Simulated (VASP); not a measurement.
# Pb4C in VASP: single point with PBEsol

Aim: the single point of Pb4C with PBEsol.

All numbers are computed with VASP 6.6.1; they aren't measurements. Logs are shortened: lines on timing, memory, paths and dates and some standing lists are left out, and cuts for length are marked.

## Step 1: The cell of the first run

The cell holds a slab with vacuum, 5 atoms: a = 3.472 Å, b = 3.472 Å, c = 27.591 Å, α = 90.00°, β = 90.00°, γ = 120.00°.

## Step 2: Single point, PBEsol

Contents of INCAR:

```
PREC = Accurate
ENCUT = 520
EDIFF = 1E-6
ISMEAR = 0
SIGMA = 0.1
LREAL = False
LASPH = True
NELM = 100
ALGO = Normal
ISIF = 2
LWAVE = False
LCHARG = False
LDIPOL = True
IDIPOL = 3
DIPOL = 0.5 0.5 0.509
GGA = PS
NBANDS = 38
```

Contents of KPOINTS:

```
regular mesh
0
Gamma
  9 9 1
```

Contents of POSCAR:

```
Pb4C
1.0
    3.4721652883      0.0000000000      0.0000000000
   -1.7360826441      3.0069833458      0.0000000000
    0.0000000000      0.0000000000     27.5908227320
Pb C
4 1
Direct
    0.6666666667      0.3333333333      0.3080734519
    0.3333333333      0.6666666667      0.4118618603
    0.6666666667      0.3333333333      0.5186604416
    0.3333333333      0.6666666667      0.6160008606
    0.3333333333      0.9166666667      0.6886385711
```

Potentials or basis: VASP PAW PBE potentials, release 64 (Pb_d, C).

Started as:

```bash
cat potpaw_PBE.64/Pb_d/POTCAR potpaw_PBE.64/C/POTCAR > POTCAR
mpirun -np 1 vasp_std > vasp.out
```

OUTCAR:

```text
PREC = Accurate
   ENCUT = 520
   EDIFF = 1E-6
   ISMEAR = 0
   LREAL = False
   LASPH = True
   NELM = 100
   ISIF = 2
   GGA = PS

 ion  position               nearest neighbor table
   1  0.667  0.333  0.308-   2 3.50   2 3.50   2 3.50
   2  0.333  0.667  0.412-   1 3.50   1 3.50   1 3.50   3 3.56   3 3.56   3 3.56
   3  0.667  0.333  0.519-   4 3.35   4 3.35   4 3.35   2 3.56   2 3.56   2 3.56
   4  0.333  0.667  0.616-   5 2.18   3 3.35   3 3.35   3 3.35
   5  0.333  0.917  0.689-   4 2.18

  LATTYP: Found a hexagonal cell.
 ALAT       =     3.4721652883
 C/A-ratio  =     7.9462872418

  Lattice vectors:

 A1 = (   3.4721652883,   0.0000000000,   0.0000000000)
 A2 = (  -1.7360826441,   3.0069833458,   0.0000000000)
 A3 = (   0.0000000000,   0.0000000000,  27.5908227320)

Analysis of symmetry for initial positions (statically):
=====================================================================
 Subroutine PRICEL returns:
 Original cell was already a primitive cell.

 Routine SETGRP: Setting up the symmetry group for a
 hexagonal supercell.

 Subroutine GETGRP returns: Found  1 space group operations
 (whereof  1 operations were pure point group operations)
 out of a pool of 24 trial point group operations.

The static configuration has the point symmetry C_1 .

Analysis of symmetry for dynamics (positions and initial velocities):
=====================================================================
 Subroutine PRICEL returns:
 Original cell was already a primitive cell.

 Routine SETGRP: Setting up the symmetry group for a
 hexagonal supercell.

 Subroutine GETGRP returns: Found  1 space group operations
 (whereof  1 operations were pure point group operations)
 out of a pool of 24 trial point group operations.

The dynamic configuration has the point symmetry C_1 .

 Subroutine INISYM returns: Found  1 space group operations
 (whereof  1 operations are pure point group operations),
 and found     1 'primitive' translations

----------------------------------------------------------------------------------------

                                     Primitive cell

  volume of cell :     288.0687

  direct lattice vectors                    reciprocal lattice vectors
     3.472165288  0.000000000  0.000000000     0.288004722  0.166279604  0.000000000
    -1.736082644  3.006983346  0.000000000     0.000000000  0.332559208  0.000000000
     0.000000000  0.000000000 27.590822732     0.000000000  0.000000000  0.036243936

  length of vectors
     3.472165288  3.472165288 27.590822732     0.332559208  0.332559208  0.036243936

  position of ions in fractional coordinates (direct lattice)
     0.666666667  0.333333333  0.308073452
     0.333333333  0.666666667  0.411861860
     0.666666667  0.333333333  0.518660442
     0.333333333  0.666666667  0.616000861
     0.333333333  0.916666667  0.688638571

  ion indices of the primitive-cell ions
   primitive index   ion index
                 1           1
                 2           2
                 3           3
                 4           4
                 5           5

----------------------------------------------------------------------------------------

 KPOINTS: regular mesh

Automatic generation of k-mesh.
 Grid dimensions read from file:
 generate k-points for:    9    9    1

 Generating k-lattice:

  Cartesian coordinates                     Fractional coordinates (reciprocal lattice)
     0.032000525  0.018475512  0.000000000     0.111111111 -0.000000000  0.000000000
     0.000000000  0.036951023  0.000000000     0.000000000  0.111111111  0.000000000
     0.000000000  0.000000000  0.036243936     0.000000000  0.000000000  1.000000000

  Length of vectors
     0.036951023  0.036951023  0.036243936

  Shift w.r.t. Gamma in fractional coordinates (k-lattice)
     0.000000000  0.000000000  0.000000000

 Subroutine IBZKPT returns following result:
 ===========================================

 Found     41 irreducible k-points:

 Following reciprocal coordinates:
            Coordinates               Weight
  0.000000  0.000000  0.000000      1.000000
  0.111111  0.000000  0.000000      2.000000
  0.000000  0.111111  0.000000      2.000000
 -0.111111  0.111111  0.000000      2.000000
  0.222222  0.000000  0.000000      2.000000
  0.000000  0.222222  0.000000      2.000000
[... 16 lines left out ...]
  0.333333  0.111111  0.000000      2.000000
 -0.111111  0.444444  0.000000      2.000000
 [... further k-points ...]
   k-points           NKPTS =     41   k-points in BZ     NKDIM =     41   number of bands    NBANDS=     38
   number of dos      NEDOS =    301   number of ions     NIONS =      5
   total plane-waves  NPLWV = 164640
   dimension x,y,z NGX =    28 NGY =   28 NGZ =  210
   dimension x,y,z NGXF=    56 NGYF=   56 NGZF=  420
   ions per type =               4   1
   NGX,Y,Z   is equivalent  to a cutoff of  13.41, 13.41, 12.65 a.u.
   NGXF,Y,Z  is equivalent  to a cutoff of  26.81, 26.81, 25.31 a.u.
 SYSTEM =  unknown system
   PREC   = accura    normal or accurate (medium, high low for compatibility)
   ISTART =      0    job   : 0-new  1-cont  2-samecut
   ICHARG =      2    charge: 1-file 2-atom 10-const
   ISPIN  =      1    spin polarized calculation?
   LNONCOLLINEAR =      F non collinear calculations
   LSORBIT =      F    spin-orbit coupling
   LASPH  =      T    aspherical Exc in radial PAW
   ENCUT  =  520.0 eV  38.22 Ry    6.18 a.u.   6.46  6.46 51.30*2*pi/ulx,y,z
   NELM   =    100;   NELMIN=  2; NELMDL= -5     # of ELM steps
   EDIFF  = 0.1E-05   stopping-criterion for ELM
   LREAL  =      F    real-space projection
   EDIFFG = 0.1E-04   stopping-criterion for IOM
   NSW    =      0    number of steps for IOM
   IBRION =     -1    ionic relax: 0-MD 1-quasi-New 2-CG
   NFREE  =      0    steps in history (QN), initial steepest desc. (CG)
   ISIF   =      2    stress and relaxation
   ISYM   =      2    0-nonsym 1-usesym 2-fastsym
   POTIM  = 0.5000    time-step for ionic-motion
   TEBEG  =    0.0;   TEEND  =   0.0 temperature during run
   PSTRESS=    0.0 pullay stress
   NELECT =      60.0000    total number of electrons
   NUPDOWN=      -1.0000    fix difference up-down
   EMIN   =  10.00;   EMAX   =-10.00  energy-range for DOS
   EFERMI =   0.00;   METHOD = LEGACY
   ISMEAR =     0;   SIGMA  =   0.10  broadening in eV -4-tet -1-fermi 0-gaus
   EFERMI_NEDOS =   21; number of points for ismear=-14 and -15
   IALGO  =     38    algorithm
   IMIX   =      4    mixing-type and parameters
     AMIX     =   0.40;   BMIX     =  1.00
     AMIX_MAG =   1.60;   BMIX_MAG =  1.00
  volume/ion in A,a.u.               =      57.61       388.80
  Fermi-wavevector in a.u.,A,eV,Ry     =   0.970420  1.833829 12.812819  0.941716
  Thomas-Fermi vector in A             =   2.100554
   LORBIT       =      0    0 simple, 1 ext, 2 COOP (PROOUT), +10 PAW based schemes
   GGA     = PS    functional components
   LHFCALC =     F    Hartree Fock is set to
   AEXX    =    0.0000 exact exchange contribution
   IVDW    =     0    specifies the selected vdW correction
   LEPSILON=     F    determine dielectric tensor
   LRPA    =     F    only Hartree local field effects (RPA)
 non-spin polarized calculation
 Gauss-broadening in eV      SIGMA  =   0.10
  energy-cutoff  :      520.00
  volume of cell :      288.07
 maximum number of plane-waves:      7819
 NGX is ok and might be reduce to    28
   NGX = 13   NGY = 13   NGZ =103

 dipolmoment           0.000000      0.000000     -0.000016 electrons x Angstroem

 number of electron      60.0000002 magnetization

 dipolmoment           0.000000      0.000000      0.169266 electrons x Angstroem

 Free energy of the ion-electron system (eV)
  ---------------------------------------------------
  ext. energy  EPLUGINS =         0.00000000
  ---------------------------------------------------
  free energy    TOTEN  =       -18.78242540 eV

  energy without entropy =      -18.76321464  energy(sigma->0) =      -18.77282002

 E-fermi :   0.2162     XC(G=0):  -5.2757

 val. band max:        0.2132177976   @ k =   0.3333   0.1111   0.0000
 cond. band min:       0.2270493719   @ k =  -0.4444  -0.2222   0.0000
 fundamental gap:      0.0138315743
 Fermi energy:         0.2161883012

 k-point     1 :       0.0000    0.0000    0.0000
  band No.  band energies     occupation
      1     -16.9257      2.00000
      2     -16.8811      2.00000
      3     -16.8768      2.00000
      4     -16.8294      2.00000
      5     -16.7837      2.00000
      6     -16.7793      2.00000
[... 30 lines left out ...]
     37       6.6393      0.00000
     38       6.6965      0.00000

 k-point     2 :       0.1111    0.0000    0.0000
  band No.  band energies     occupation
      1     -16.9177      2.00000
      2     -16.8806      2.00000
      3     -16.8532      2.00000
      4     -16.8184      2.00000
      5     -16.7815      2.00000
      6     -16.7692      2.00000
[... 30 lines left out ...]
     37       5.6513      0.00000
     38       5.9748      0.00000

 k-point     3 :       0.0000    0.1111    0.0000
  band No.  band energies     occupation
      1     -16.9211      2.00000
      2     -16.8804      2.00000
      3     -16.8484      2.00000
      4     -16.8211      2.00000
      5     -16.7878      2.00000
      6     -16.7692      2.00000
[... 30 lines left out ...]
     37       5.6801      0.00000
[... 781 lines left out ...]
 k-point    23 :       0.3333    0.1111    0.0000
  band No.  band energies     occupation
      1     -16.9619      2.00000
      2     -16.9049      2.00000
      3     -16.8262      2.00000
      4     -16.8186      2.00000
      5     -16.7815      2.00000
      6     -16.7332      2.00000
[... 30 lines left out ...]
     37       3.3057      0.00000
     38       4.1003      0.00000

 k-point    24 :      -0.1111    0.4444    0.0000
  band No.  band energies     occupation
      1     -16.9657      2.00000
      2     -16.8992      2.00000
      3     -16.8620      2.00000
      4     -16.8088      2.00000
      5     -16.7809      2.00000
      6     -16.7723      2.00000
[... 30 lines left out ...]
     37       3.5304      0.00000
     38       4.1131      0.00000

 [... further k-points ...]

------------------------ aborting loop because EDIFF is reached ----------------------------------------

 vacuum level on the upper side and lower side of the slab       (xc-potential included)         1.172        -1.697

  FORCE on cell =-STRESS in cart. coord.  units (eV):
  Direction    XX          YY          ZZ          XY          YZ          ZX
  --------------------------------------------------------------------------------------
  -------------------------------------------------------------------------------------
  Total       -0.8737788     -0.9184125     -0.7493665     -0.0834138      0.8823987     -0.7765441
  in kB       -4.8597734     -5.1080166     -4.1678184     -0.4639300      4.9077154     -4.3189745
  external PRESSURE =      -4.7118695 kB  Pullay stress =       0.0000000 kB

 VOLUME and BASIS-vectors are now :
 -----------------------------------------------------------------------------
  energy-cutoff  :      520.00
  volume of cell :      288.07
      direct lattice vectors                 reciprocal lattice vectors
     3.472165288  0.000000000  0.000000000     0.288004722  0.166279604  0.000000000
    -1.736082644  3.006983346  0.000000000     0.000000000  0.332559208  0.000000000
     0.000000000  0.000000000 27.590822732     0.000000000  0.000000000  0.036243936

 POSITION                                       TOTAL-FORCE (eV/Angst)
 -----------------------------------------------------------------------------------
      1.73608      1.00233      8.50000         0.007509      0.020336      0.406998
     -0.00000      2.00466     11.36361        -0.006625     -0.004251     -0.351861
      1.73608      1.00233     14.31027        -0.008277      0.046043     -0.294037
     -0.00000      2.00466     16.99597         0.392668     -0.638153      0.240207
     -0.43402      2.75640     19.00010        -0.385276      0.576026     -0.001307
 -----------------------------------------------------------------------------------
    total drift:                               -0.000033      0.000003     -0.001042

  FREE ENERGIE OF THE ION-ELECTRON SYSTEM (eV)
  ---------------------------------------------------
  free  energy   TOTEN  =       -18.7824254030 eV

  energy  without entropy=      -18.7632146410  energy(sigma->0) =      -18.77282002

 vacuum level on the upper side and lower side of the slab         6.612         3.700
```

Run time: 26 min. Hardware: 1 thread of Intel Xeon 8259CL, shared host; peak memory 0.63 GiB.

What came out:

| Property | Result |
| --- | --- |
| Free energy | -18.7824 eV |
| Largest force | 0.787 eV/Å |
| Band gap on the k mesh | zero (bands 30 and 31 overlap by 2.52 eV) |

Forces in eV/Å, atoms in the order of the input:
```
Pb   0.008  0.020  0.407
Pb  -0.007 -0.004 -0.352
Pb  -0.008  0.046 -0.294
Pb   0.393 -0.638  0.240
C   -0.385  0.576 -0.001
```

Caveat: the PAW data sets were made with another functional, which shifts forces and pressure a little; spin-orbit coupling is left out, which moves the levels of the heavy elements.
